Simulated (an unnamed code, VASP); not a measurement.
## IrO2: VASP beside the unnamed code

One calculation is typed for both programs; each brings its own data sets and cutoff. How far apart do they land? The cell is taken from a series of VASP runs on this material, whose earlier steps may have relaxed, scaled or displaced it; both programs get it as it stands.

Main program and level: unnamed code; plane waves, with VASP 6.6.1 beside it; relaxation of cell and atoms at PBEsol with D3(BJ) and relaxation of cell and atoms at PBEsol, spin-orbit coupling.

## (1) The structure

Symmetry: P4_2/mnm, No. 136, tetragonal system. Conventional cell: a = 4.465 Å, b = 4.465 Å, c = 3.158 Å, α = 90.00°, β = 90.00°, γ = 90.00°. Nearest to Ir lie 6 O at 1.95 to 1.99 Å. O has 3 Ir at 1.95 to 1.99 Å nearest. Farther neighbours and most contacts between anions are not listed.

Structure file:

```
Ir O
1.0
     4.46529    0.00000    0.00000
     0.00000    4.46529    0.00000
     0.00000    0.00000    3.15786
Ir O
2 4
Direct
  0.50000 0.50000 0.50000
  0.00000 0.00000 0.00000
  0.80898 0.19102 0.50000
  0.69102 0.69102 0.00000
  0.19102 0.80898 0.50000
  0.30898 0.30898 0.00000
```

## (2) VASP: relaxation of cell and atoms, PBEsol with D3(BJ)

The relaxed volume is the usual yardstick between codes: its relative difference is about their pressure difference at one cell divided by the bulk modulus.

Lines of VASP's logs that name or quote its potential files are left out.

Contents of INCAR:

```
SYSTEM = IrO2
PREC = Accurate
ENCUT = 520
EDIFF = 1E-06
NELM = 100
ISMEAR = 1
SIGMA = 0.15
LREAL = .FALSE.
ALGO = Normal
GGA = PS
IVDW = 12
NBANDS = 27
LASPH = .TRUE.
LORBIT = 11
LWAVE = .FALSE.
LCHARG = .FALSE.
KPAR = 8
IBRION = 2
NSW = 50
ISIF = 3
EDIFFG = -0.006
```

Contents of POSCAR:

```
IrO2
1.0
    4.4652872718      0.0000000000      0.0000000000
    0.0000000000      4.4652872718      0.0000000000
    0.0000000000      0.0000000000      3.1578583612
Ir O
2 4
Direct
    0.5000000000      0.5000000000      0.5000000000
    0.0000000000      0.0000000000      0.0000000000
    0.8089821916      0.1910178084      0.5000000000
    0.6910178084      0.6910178084      0.0000000000
    0.1910178084      0.8089821916      0.5000000000
    0.3089821916      0.3089821916      0.0000000000
```

Contents of KPOINTS:

```
Automatic mesh
0
Gamma
8 8 10
0 0 0
```

PAW data sets: Ir and O (PBE family, release 64).

The run is started by

```bash
> mpirun -np 8 vasp_std
```

Numbers of over 12 decimals in the logs are rounded to 6 here.

Log:

```text
[banner, memory and clock lines left out]
running    8 mpi-ranks, on    1 nodes
 distrk:  each k-point on    1 cores,    8 groups
 distr:  one band on    1 cores,    1 groups

 POSCAR found type information on POSCAR IrO
 POSCAR found :  2 types and       6 ions
|                                                                             |
|           W    W    AA    RRRRR   N    N  II  N    N   GGGG   !!!           |
|           W    W   A  A   R    R  NN   N  II  NN   N  G    G  !!!           |
|           W    W  A    A  R    R  N N  N  II  N N  N  G       !!!           |
|           W WW W  AAAAAA  RRRRR   N  N N  II  N  N N  G  GGG   !            |
|           WW  WW  A    A  R   R   N   NN  II  N   NN  G    G                |
|           W    W  A    A  R    R  N    N  II  N    N   GGGG   !!!           |
|                                                                             |
|     For optimal performance we recommend to set                             |
|       NCORE = 2 up to number-of-cores-per-socket                            |
|     NCORE specifies how many cores store one orbital (NPAR=cpu/NCORE).      |
|     This setting can greatly improve the performance of VASP for DFT.       |
|     The default, NCORE=1 might be grossly inefficient on modern             |
|     multi-core architectures or massively parallel machines. Do your        |
|     Unfortunately you need to use the default for GW and RPA                |
|     calculations (for HF NCORE is supported but not extensively tested      |
|     yet).                                                                   |
|                                                                             |

|                                                                             |
|               ----> ADVICE to this user running VASP <----                  |
|                                                                             |
|     You enforced a specific xc type in the INCAR file but a different       |
|     [... a line on the potential file left out ...]
|     I HOPE YOU KNOW WHAT YOU ARE DOING!                                     |
|                                                                             |

 LDA part: xc-table for (Slater+PW92), standard interpolation
 POSCAR, INCAR and KPOINTS ok, starting setup
 FFT: planning ... GRIDC
 FFT: planning ... GRID_SOFT
 FFT: planning ... GRID
 WAVECAR not read
 entering main loop
       N       E                     dE             d eps       ncg     rms          rms(c)
DAV:   1     0.459674306022E+03    0.45967E+03   -0.21400E+04  4868   0.156E+03
DAV:   2    -0.109748420575E+01   -0.46077E+03   -0.44396E+03  4956   0.444E+02
DAV:   3    -0.510670394663E+02   -0.49970E+02   -0.48284E+02  6559   0.151E+02
DAV:   4    -0.527978597957E+02   -0.17308E+01   -0.17170E+01  5801   0.273E+01
DAV:   5    -0.528375796734E+02   -0.39720E-01   -0.39701E-01  6318   0.432E+00    0.501E+01
DAV:   6    -0.462452979964E+02    0.65923E+01   -0.32861E+01  7235   0.562E+01    0.217E+01
DAV:   7    -0.456874560371E+02    0.55784E+00   -0.43566E+00  7295   0.264E+01    0.151E+01
DAV:   8    -0.455552312122E+02    0.13222E+00   -0.50393E-01  7418   0.849E+00    0.682E-01
DAV:   9    -0.455511026882E+02    0.41285E-02   -0.33417E-02  5168   0.131E+00    0.380E-01
DAV:  10    -0.455492207966E+02    0.18819E-02   -0.93548E-03  6118   0.104E+00    0.326E-01
DAV:  11    -0.455490780409E+02    0.14276E-03   -0.92880E-04  6979   0.260E-01    0.703E-02
DAV:  12    -0.455490711214E+02    0.69195E-05   -0.85596E-05  5620   0.729E-02    0.748E-03
DAV:  13    -0.455490709227E+02    0.19860E-06   -0.50998E-06  5513   0.265E-02
   1 F= -.46819363E+02 E0= -.46820082E+02  d E =-.468194E+02
 curvature:   0.00 expect dE= 0.000E+00 dE for cont linesearch  0.000E+00
 trial: gam= 0.00000 g(F)=  0.106E-06 g(S)=  0.225E-04 ort = 0.000E+00 (trialstep = 0.100E+01)
 search vector abs. value=  0.227E-04
 bond charge predicted
       N       E                     dE             d eps       ncg     rms          rms(c)
DAV:   1    -0.455484773975E+02    0.59372E-03   -0.32992E-03  5130   0.485E-01    0.699E-02
DAV:   2    -0.455484124334E+02    0.64964E-04   -0.13496E-04  5892   0.859E-02    0.427E-02
DAV:   3    -0.455483985972E+02    0.13836E-04   -0.65126E-05  6007   0.642E-02    0.133E-02
DAV:   4    -0.455483985916E+02    0.55375E-08   -0.37586E-06  4632   0.142E-02
   2 F= -.46819359E+02 E0= -.46820078E+02  d E =0.458849E-05
 trial-energy change:    0.000005  1 .order   -0.000001   -0.000023    0.000022
 step:   0.3531(harm=  0.5124)  dis= 0.00001  next Energy=   -46.819367 (dE=-0.377E-05)
 bond charge predicted
       N       E                     dE             d eps       ncg     rms          rms(c)
DAV:   1    -0.455488722499E+02   -0.47365E-03   -0.14292E-03  5127   0.319E-01    0.448E-02
DAV:   2    -0.455488449528E+02    0.27297E-04   -0.57625E-05  5647   0.556E-02    0.274E-02
DAV:   3    -0.455488388318E+02    0.61210E-05   -0.26931E-05  6121   0.421E-02    0.851E-03
DAV:   4    -0.455488385118E+02    0.32001E-06   -0.12374E-06  2691   0.862E-03
   3 F= -.46819367E+02 E0= -.46820085E+02  d E =-.336907E-05
 curvature:  -0.23 expect dE=-0.117E-05 dE for cont linesearch -0.115E-07
 trial: gam= 0.27245 g(F)=  0.504E-06 g(S)=  0.460E-05 ort =-0.107E-05 (trialstep = 0.871E+00)
 search vector abs. value=  0.620E-05
 reached required accuracy - stopping structural energy minimisation
```

OUTCAR, selected parts (step 2):

```text
ion  position               nearest neighbor table
   1  0.500  0.500  0.500-   3 1.95   5 1.95   4 1.99   6 1.99   4 1.99   6 1.99
   2  0.000  0.000  0.000-   4 1.95   6 1.95   5 1.99   3 1.99   3 1.99   5 1.99
   3  0.809  0.191  0.500-   1 1.95   2 1.99   2 1.99
   4  0.691  0.691  0.000-   2 1.95   1 1.99   1 1.99
   5  0.191  0.809  0.500-   1 1.95   2 1.99   2 1.99
   6  0.309  0.309  0.000-   2 1.95   1 1.99   1 1.99

  LATTYP: Found a simple tetragonal cell.
 ALAT       =     4.4652872718
 C/A-ratio  =     0.7072016130

 Subroutine GETGRP returns: Found 16 space group operations
 (whereof  8 operations were pure point group operations)

The static configuration has the point symmetry D_2h.
 The point group associated with its full space group is D_4h.

 Found     90 irreducible k-points:

   k-points           NKPTS =     90   k-points in BZ     NKDIM =     90   number of bands    NBANDS=     27

   dimension x,y,z NGX =    36 NGY =   36 NGZ =   24
   dimension x,y,z NGXF=    72 NGYF=   72 NGZF=   48

   ENCUT  =  520.0 eV  38.22 Ry    6.18 a.u.   8.30  8.30  5.87*2*pi/ulx,y,z

   NELECT =      42.0000    total number of electrons

 k-points in reciprocal lattice and weights: Automatic mesh
   0.00000000  0.00000000  0.00000000       0.002
   0.12500000  0.00000000  0.00000000       0.006
   0.25000000  0.00000000  0.00000000       0.006
   0.37500000  0.00000000  0.00000000       0.006
   0.50000000  0.00000000  0.00000000       0.003
   0.12500000  0.12500000  0.00000000       0.006
   0.25000000  0.12500000  0.00000000       0.013
   0.37500000  0.12500000  0.00000000       0.013
   0.50000000  0.12500000  0.00000000       0.006
[...]
0.50000000  0.37500000  0.50000000       0.006
   0.50000000  0.50000000  0.50000000       0.002

 Edisp (eV)   -1.27096

 average (electrostatic) potential at core
       1 -53.1494       2 -53.1494       3 -70.4091       4 -70.4091       5 -70.4091
       6 -70.4091

 E-fermi :   6.3345

 k-point     1 :       0.0000    0.0000    0.0000
  band No.  band energies     occupation
    ...
     17       3.8011      2.00000
     18       3.8011      2.00000
     19       3.9058      2.00000
     20       3.9638      2.00000
     21       4.0786      2.00000
     22       7.1201     -0.00000
     23       7.6158     -0.00000
     24      10.5296      0.00000
     25      10.5693      0.00000
     26      10.5693      0.00000
    ...

 k-point     2 :       0.1250    0.0000    0.0000
  band No.  band energies     occupation
    ...
     17       3.8871      2.00000
     18       3.9536      2.00000
     19       4.1134      2.00000
     20       4.2572      2.00000
     21       4.3136      2.00000
     22       7.3784     -0.00000
     23       7.5052     -0.00000
     24      10.4695      0.00000
     25      10.4962      0.00000
     26      10.8150      0.00000
    ...

 k-point     3 :       0.2500    0.0000    0.0000
  band No.  band energies     occupation
    ...
     17       4.2018      2.00000
     18       4.3231      2.00000
     19       4.5818      2.00000
     20       4.6074      2.00000
     21       4.8040      2.00000
     22       7.1015     -0.00000
     23       8.1423     -0.00000
     24      10.2306      0.00000
     25      10.3046      0.00000
     26      11.4813      0.00000
    ...

 Edisp (eV)   -1.27053

  Total       0.00405     0.00405     0.02322     0.00000     0.00000     0.00000
  in kB       0.10309     0.10309     0.59106     0.00000     0.00000     0.00000
  external pressure =        0.27 kB  Pullay stress =        0.00 kB

  energy-cutoff  :      520.00
  volume of cell :       62.95
      direct lattice vectors                 reciprocal lattice vectors
     4.464818577  0.000000000  0.000000000     0.223973266 -0.000000000  0.000000000
     0.000000000  4.464818577  0.000000000     0.000000000  0.223973266  0.000000000
     0.000000000  0.000000000  3.157933859     0.000000000  0.000000000  0.316662744

 POSITION                                       TOTAL-FORCE (eV/Angst)
 -----------------------------------------------------------------------------------
      2.23241      2.23241      1.57897        -0.000000      0.000000      0.000000
      0.00000      0.00000      0.00000        -0.000000      0.000000      0.000000
      3.61195      0.85287      1.57897         0.001143     -0.001143      0.000000
      3.08528      3.08528      0.00000        -0.001143     -0.001143      0.000000
      0.85287      3.61195      1.57897        -0.001143      0.001143      0.000000
      1.37954      1.37954      0.00000         0.001143      0.001143      0.000000
 -----------------------------------------------------------------------------------
    total drift:                                0.000000     -0.000000     -0.000000

  FREE ENERGIE OF THE ION-ELECTRON SYSTEM (eV)
  ---------------------------------------------------
  free  energy   TOTEN  =       -46.8193666981 eV

  energy  without entropy=      -46.8215225095  energy(sigma->0) =      -46.82008530

 reached required accuracy - stopping structural energy minimisation

 total charge
# of ion       s       p       d       tot
------------------------------------------
    1        0.638   0.861   6.914   8.413
    2        0.638   0.861   6.914   8.413
    3        1.548   3.451   0.000   4.999
    4        1.548   3.451   0.000   4.999
    5        1.548   3.451   0.000   4.999
    6        1.548   3.451   0.000   4.999
--------------------------------------------------
tot          7.469  15.525  13.828  36.822

[... 3 further parts left out ...]
```

CONTCAR:

```
IrO2
   1.00000000000000
     4.4648185770404769    0.0000000000000000    0.0000000000000000
     0.0000000000000000    4.4648185770404769    0.0000000000000000
     0.0000000000000000    0.0000000000000000    3.1579338590473780
  Ir              O
     2     4
Direct
     0.5000000000000000    0.5000000000000000    0.5000000000000000
     0.0000000000000000    0.0000000000000000    0.0000000000000000
     0.8089801937910096    0.1910198062089905    0.5000000000000000
     0.6910198062089904    0.6910198062089904    0.0000000000000000
     0.1910198062089905    0.8089801937910096    0.5000000000000000
     0.3089801937910095    0.3089801937910095    0.0000000000000000
```

This run has no spin polarisation, so a moment on Ir, if there is one, isn't seen. The run keeps the 16 symmetry operations of its start, so it cannot find a distortion of lower symmetry.

[end of part 1 of 2]

[Lines on the potential files, build, host, timing and source positions are cut from VASP's logs without a mark.]

[Logs are printed without paths, hosts, clocks, repeated set-up lines and the standing remarks that a program may print on its own settings, such as how far it seeks lower states.]

[Hosts, paths, dates, database ids (printed as entryN), source tags and the programs' standing remarks are cut or masked in the printed files.]
